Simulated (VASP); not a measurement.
# LaMg3 (Pmm2) in VASP: a series of runs

The runs below take LaMg3 through single point, with PBEsol.

Program: VASP 6.6.1. These are calculated values, not measurements. Logs are shortened: lines on timing, memory, paths and dates and some standing lists are left out, and cuts for length are marked.

**1. The cell of the first run**

It takes space group Pmm2 (No. 25, orthorhombic). Conventional cell: a = 4.826 Å, b = 4.826 Å, c = 4.826 Å, α = 90.00°, β = 90.00°, γ = 90.00°. La (site symmetry mm2) has 12 Mg at 3.41 to 3.42 Å within 4.5 Å. Within 4.5 Å of Mg (site symmetry mm2) lie 8 Mg at 3.41 to 3.42 Å and 4 La at 3.41 Å. Within 4.5 Å of Mg (site symmetry mm2) lie 4 La at 3.41 Å and 8 Mg at 3.41 Å. Within 4.5 Å of Mg (site symmetry mm2) lie 4 La at 3.41 to 3.42 Å and 8 Mg at 3.41 to 3.42 Å.

**2. Single point, PBEsol**

INCAR

```
SYSTEM = LaMg3
PREC = Accurate
ENCUT = 520
EDIFF = 1E-6
ISMEAR = 1
SIGMA = 0.05
LREAL = .FALSE.
LASPH = .TRUE.
NELM = 60
ALGO = Normal
ISIF = 2
LWAVE = .FALSE.
LCHARG = .FALSE.
GGA = PS
NBANDS = 16
```

KPOINTS

```
regular mesh
0
G
  5 5 5
  0 0 0
```

POSCAR

```
LaMg3
1.0
    4.8263130000      0.0000000000      0.0000000000
    0.0000000000      4.8263130000      0.0000000000
    0.0000000000      0.0000000000      4.8263130000
La Mg
1 3
Direct
    0.0000000000      0.0000000000      0.0000000000
    0.5000000000      0.5000000000      0.0000000000
    0.5000000000      0.0000000000      0.5000000000
    0.0000000000      0.5000000000      0.5020719750
```

Potentials or basis: VASP PAW PBE potentials, release 64 (La, Mg).

On the command line:

```console
cat potpaw_PBE.64/La/POTCAR potpaw_PBE.64/Mg/POTCAR > POTCAR
mpirun -np 1 vasp_std > vasp.out
```

OUTCAR:

```text
SYSTEM = LaMg3
   PREC = Accurate
   ENCUT = 520
   EDIFF = 1E-6
   ISMEAR = 1
   LREAL = .FALSE.
   LASPH = .TRUE.
   NELM = 60
   ISIF = 2
   GGA = PS

 ion  position               nearest neighbor table
   1  0.000  0.000  0.000-   4 3.41   4 3.41   2 3.41   3 3.41   2 3.41   3 3.41   2 3.41   3 3.41
                             3 3.41   2 3.41   4 3.42   4 3.42
   2  0.500  0.500  0.000-   4 3.41   4 3.41   1 3.41   3 3.41   1 3.41   3 3.41   3 3.41   1 3.41
                             3 3.41   1 3.41   4 3.42   4 3.42
   3  0.500  0.000  0.500-   1 3.41   2 3.41   1 3.41   2 3.41   2 3.41   2 3.41   1 3.41   1 3.41
                             4 3.41   4 3.41   4 3.41   4 3.41
   4  0.000  0.500  0.502-   1 3.41   2 3.41   1 3.41   2 3.41   3 3.41   3 3.41   3 3.41   3 3.41
                             1 3.42   2 3.42   2 3.42   1 3.42

  LATTYP: Found a simple cubic cell.
 ALAT       =     4.8263130000

  Lattice vectors:

 A1 = (   4.8263130000,   0.0000000000,   0.0000000000)
 A2 = (   0.0000000000,   4.8263130000,   0.0000000000)
 A3 = (   0.0000000000,   0.0000000000,   4.8263130000)

Analysis of symmetry for initial positions (statically):
=====================================================================
 Subroutine PRICEL returns:
 Original cell was already a primitive cell.

 Routine SETGRP: Setting up the symmetry group for a
 simple cubic supercell.

 Subroutine GETGRP returns: Found  4 space group operations
 (whereof  4 operations were pure point group operations)
 out of a pool of 48 trial point group operations.

The static configuration has the point symmetry C_2v.

Analysis of symmetry for dynamics (positions and initial velocities):
=====================================================================
 Subroutine PRICEL returns:
 Original cell was already a primitive cell.

 Routine SETGRP: Setting up the symmetry group for a
 simple cubic supercell.

 Subroutine GETGRP returns: Found  4 space group operations
 (whereof  4 operations were pure point group operations)
 out of a pool of 48 trial point group operations.

The dynamic configuration has the point symmetry C_2v.

 Subroutine INISYM returns: Found  4 space group operations
 (whereof  4 operations are pure point group operations),
 and found     1 'primitive' translations

----------------------------------------------------------------------------------------

                                     Primitive cell

  volume of cell :     112.4207

  direct lattice vectors                    reciprocal lattice vectors
     4.826313000  0.000000000  0.000000000     0.207197503  0.000000000  0.000000000
     0.000000000  4.826313000  0.000000000     0.000000000  0.207197503  0.000000000
     0.000000000  0.000000000  4.826313000     0.000000000  0.000000000  0.207197503

  length of vectors
     4.826313000  4.826313000  4.826313000     0.207197503  0.207197503  0.207197503

  position of ions in fractional coordinates (direct lattice)
     0.000000000  0.000000000  0.000000000
     0.500000000  0.500000000  0.000000000
     0.500000000  0.000000000  0.500000000
     0.000000000  0.500000000  0.502071975

  ion indices of the primitive-cell ions
   primitive index   ion index
                 1           1
                 2           2
                 3           3
                 4           4

----------------------------------------------------------------------------------------

 KPOINTS: regular mesh

Automatic generation of k-mesh.
 Grid dimensions read from file:
 generate k-points for:    5    5    5

 Generating k-lattice:

  Cartesian coordinates                     Fractional coordinates (reciprocal lattice)
     0.041439501  0.000000000  0.000000000     0.200000000  0.000000000  0.000000000
     0.000000000  0.041439501  0.000000000     0.000000000  0.200000000  0.000000000
     0.000000000  0.000000000  0.041439501     0.000000000  0.000000000  0.200000000

  Length of vectors
     0.041439501  0.041439501  0.041439501

  Shift w.r.t. Gamma in fractional coordinates (k-lattice)
     0.000000000  0.000000000  0.000000000

 Subroutine IBZKPT returns following result:
 ===========================================

 Found     27 irreducible k-points:

 Following reciprocal coordinates:
            Coordinates               Weight
  0.000000  0.000000  0.000000      1.000000
  0.200000  0.000000  0.000000      2.000000
  0.000000  0.200000  0.000000      2.000000
  0.000000  0.000000  0.200000      2.000000
  0.400000  0.000000  0.000000      2.000000
  0.000000  0.400000  0.000000      2.000000
[... 16 lines left out ...]
  0.200000  0.200000  0.400000      8.000000
  0.400000  0.400000  0.200000      8.000000
 [... further k-points ...]
   k-points           NKPTS =     27   k-points in BZ     NKDIM =     27   number of bands    NBANDS=     16
   number of dos      NEDOS =    301   number of ions     NIONS =      4
   total plane-waves  NPLWV =  46656
   dimension x,y,z NGX =    36 NGY =   36 NGZ =   36
   dimension x,y,z NGXF=    72 NGYF=   72 NGZF=   72
   ions per type =               1   3
   NGX,Y,Z   is equivalent  to a cutoff of  12.40, 12.40, 12.40 a.u.
   NGXF,Y,Z  is equivalent  to a cutoff of  24.80, 24.80, 24.80 a.u.
 SYSTEM =  LaMg3
   PREC   = accura    normal or accurate (medium, high low for compatibility)
   ISTART =      0    job   : 0-new  1-cont  2-samecut
   ICHARG =      2    charge: 1-file 2-atom 10-const
   ISPIN  =      1    spin polarized calculation?
   LNONCOLLINEAR =      F non collinear calculations
   LSORBIT =      F    spin-orbit coupling
   LASPH  =      T    aspherical Exc in radial PAW
   ENCUT  =  520.0 eV  38.22 Ry    6.18 a.u.   8.97  8.97  8.97*2*pi/ulx,y,z
   NELM   =     60;   NELMIN=  2; NELMDL= -5     # of ELM steps
   EDIFF  = 0.1E-05   stopping-criterion for ELM
   LREAL  =      F    real-space projection
   EDIFFG = 0.1E-04   stopping-criterion for IOM
   NSW    =      0    number of steps for IOM
   IBRION =     -1    ionic relax: 0-MD 1-quasi-New 2-CG
   NFREE  =      0    steps in history (QN), initial steepest desc. (CG)
   ISIF   =      2    stress and relaxation
   ISYM   =      2    0-nonsym 1-usesym 2-fastsym
   POTIM  = 0.5000    time-step for ionic-motion
   TEBEG  =    0.0;   TEEND  =   0.0 temperature during run
   PSTRESS=    0.0 pullay stress
   NELECT =      17.0000    total number of electrons
   NUPDOWN=      -1.0000    fix difference up-down
   EMIN   =  10.00;   EMAX   =-10.00  energy-range for DOS
   EFERMI =   0.00;   METHOD = LEGACY
   ISMEAR =     1;   SIGMA  =   0.05  broadening in eV -4-tet -1-fermi 0-gaus
   EFERMI_NEDOS =   21; number of points for ismear=-14 and -15
   IALGO  =     38    algorithm
   IMIX   =      4    mixing-type and parameters
     AMIX     =   0.40;   BMIX     =  1.00
     AMIX_MAG =   1.60;   BMIX_MAG =  1.00
  volume/ion in A,a.u.               =      28.11       189.66
  Fermi-wavevector in a.u.,A,eV,Ry     =   0.872186  1.648192 10.350060  0.760708
  Thomas-Fermi vector in A             =   1.991399
   LORBIT       =      0    0 simple, 1 ext, 2 COOP (PROOUT), +10 PAW based schemes
   GGA     = PS    functional components
   LHFCALC =     F    Hartree Fock is set to
   AEXX    =    0.0000 exact exchange contribution
   IVDW    =     0    specifies the selected vdW correction
   LEPSILON=     F    determine dielectric tensor
   LRPA    =     F    only Hartree local field effects (RPA)
 non-spin polarized calculation
 Methfessel and Paxton  Order N= 1 SIGMA  =   0.05
  energy-cutoff  :      520.00
  volume of cell :      112.42
 maximum number of plane-waves:      3043
   NGX = 17   NGY = 17   NGZ = 17

 number of electron      16.9999996 magnetization

 Free energy of the ion-electron system (eV)
  ---------------------------------------------------
  ext. energy  EPLUGINS =         0.00000000
  ---------------------------------------------------
  free energy    TOTEN  =       -10.63164385 eV

  energy without entropy =      -10.63002365  energy(sigma->0) =      -10.63110378

 E-fermi :   3.7663     XC(G=0):  -8.7258

 val. band max:        3.6559795814   @ k =   0.4000   0.4000   0.2000
 cond. band min:       3.7774173688   @ k =   0.0000   0.4000   0.2000
 fundamental gap:      0.1214377874
 Fermi energy:         3.7663360517

 k-point     1 :       0.0000    0.0000    0.0000
  band No.  band energies     occupation
      1     -28.9980      2.00000
      2     -12.6785      2.00000
      3     -12.6785      2.00000
      4     -12.6785      2.00000
      5      -1.7201      2.00000
      6       2.6134      2.00000
[... 8 lines left out ...]
     15       5.5031      0.00000
     16       5.5033      0.00000

 k-point     2 :       0.2000    0.0000    0.0000
  band No.  band energies     occupation
      1     -28.9970      2.00000
      2     -12.7110      2.00000
      3     -12.6759      2.00000
      4     -12.6759      2.00000
      5      -1.4096      2.00000
      6       2.0681      2.00000
[... 8 lines left out ...]
     15       5.6882      0.00000
     16       5.6884      0.00000

 k-point     3 :       0.0000    0.2000    0.0000
  band No.  band energies     occupation
      1     -28.9970      2.00000
      2     -12.7110      2.00000
      3     -12.6759      2.00000
      4     -12.6759      2.00000
      5      -1.4096      2.00000
      6       2.0681      2.00000
[... 8 lines left out ...]
     15       5.6881      0.00000
     16       5.6883      0.00000
[... 362 lines left out ...]
 k-point    23 :       0.2000    0.2000    0.4000
  band No.  band energies     occupation
      1     -28.9935      2.00000
      2     -12.7538      2.00000
      3     -12.7003      2.00000
      4     -12.6976      2.00000
      5      -0.0835      2.00000
      6       1.1643      2.00000
[... 8 lines left out ...]
     15       5.6823      0.00000
     16       5.7100      0.00000

 k-point    24 :       0.4000    0.4000    0.2000
  band No.  band energies     occupation
      1     -28.9919      2.00000
      2     -12.7471      2.00000
      3     -12.7460      2.00000
      4     -12.6937      2.00000
      5       0.4284      2.00000
      6       1.6027      2.00000
[... 8 lines left out ...]
     15       5.6850      0.00000
     16       5.6861      0.00000

 [... further k-points ...]

------------------------ aborting loop because EDIFF is reached ----------------------------------------

  FORCE on cell =-STRESS in cart. coord.  units (eV):
  Direction    XX          YY          ZZ          XY          YZ          ZX
  --------------------------------------------------------------------------------------
  -------------------------------------------------------------------------------------
  Total       -0.8310324     -0.8309883     -0.8314881      0.0000000      0.0000000      0.0000000
  in kB      -11.8435547    -11.8429260    -11.8500498      0.0000000      0.0000000      0.0000000
  external PRESSURE =     -11.8455102 kB  Pullay stress =       0.0000000 kB

 VOLUME and BASIS-vectors are now :
 -----------------------------------------------------------------------------
  energy-cutoff  :      520.00
  volume of cell :      112.42
      direct lattice vectors                 reciprocal lattice vectors
     4.826313000  0.000000000  0.000000000     0.207197503  0.000000000  0.000000000
     0.000000000  4.826313000  0.000000000     0.000000000  0.207197503  0.000000000
     0.000000000  0.000000000  4.826313000     0.000000000  0.000000000  0.207197503

 POSITION                                       TOTAL-FORCE (eV/Angst)
 -----------------------------------------------------------------------------------
      0.00000      0.00000      0.00000         0.000000      0.000000      0.021167
      2.41316      2.41316      0.00000         0.000000      0.000000      0.003348
      2.41316      0.00000      2.41316         0.000000      0.000000      0.001320
      0.00000      2.41316      2.42316         0.000000      0.000000     -0.025835
 -----------------------------------------------------------------------------------
    total drift:                                0.000000     -0.000000      0.000005

  FREE ENERGIE OF THE ION-ELECTRON SYSTEM (eV)
  ---------------------------------------------------
  free  energy   TOTEN  =       -10.6316438462 eV

  energy  without entropy=      -10.6300236459  energy(sigma->0) =      -10.63110378
```

Run time: 32 s. Hardware: 1 thread of Intel Xeon Platinum 8488C (Sapphire Rapids), shared host; peak memory 0.24 GiB.

What came out:

| Property | Result |
| --- | --- |
| Free energy | -10.6316 eV |
| Pressure | -1.2 GPa |
| Largest force | 0.026 eV/Å |
| Band gap on the k mesh | zero (an odd number of electrons rules out a gap without spin polarisation) |

Forces on the atoms (eV/Å):
```
La   0.000  0.000  0.021
Mg   0.000  0.000  0.003
Mg   0.000  0.000  0.001
Mg   0.000  0.000 -0.026
```

Caveat: the PAW data sets were made with another functional, which shifts forces and pressure a little; spin-orbit coupling is left out, which moves the levels of the heavy elements.

**3. Single point, PBEsol**

INCAR

```
SYSTEM = LaMg3
PREC = Accurate
ENCUT = 520
EDIFF = 1E-7
ISMEAR = 1
SIGMA = 0.05
LREAL = .False.
LASPH = .True.
NELM = 80
ALGO = Normal
ISIF = 2
LWAVE = .False.
LCHARG = .False.
GGA = PS
NBANDS = 16
```

KPOINTS

```
Automatic mesh
0
Gamma
  5 5 5
  0 0 0
```

POSCAR: that of step 2 with these lines changed.

```diff
@@ -11,2 +11,2 @@
     0.5000000000      0.0000000000      0.5000000000
-    0.0000000000      0.5000000000      0.5020719750
+    0.0000000000      0.5000000000      0.5041439501
```

Potentials or basis: VASP PAW PBE potentials, release 64 (La, Mg).

On the command line:

```console
cat potpaw_PBE.64/La/POTCAR potpaw_PBE.64/Mg/POTCAR > POTCAR
mpirun -np 1 vasp_std > vasp.out
```

Wall time 34 s (1 thread of Intel Xeon Platinum 8488C (Sapphire Rapids), shared host); peak memory 0.24 GiB.

Results (log left out):

```yaml
Free_energy: -10.6313 eV
Pressure: -1.2 GPa
Largest_force: 0.052 eV/Å
Band_gap_on_the_k_mesh: zero (an odd number of electrons rules out a gap without spin polarisation)
```

Forces in eV/Å, atoms in the order of the input:
```
La   0.000  0.000  0.042
Mg   0.000  0.000  0.007
Mg   0.000  0.000  0.003
Mg   0.000  0.000 -0.052
```

Levels at points of the mesh, in eV from the Fermi level:
```csv
k point,band 5,band 6,band 7,band 8,band 9,band 10,band 11,band 12
"(0.00, 0.00, 0.00)",-5.49,-1.15,-1.15,0.64,0.64,0.64,1.70,1.70
```

Caveat: the PAW data sets were made with another functional, which shifts forces and pressure a little; spin-orbit coupling is left out, which moves the levels of the heavy elements.

The gap in the log of VASP goes by the Fermi energy; the results here count the filled bands.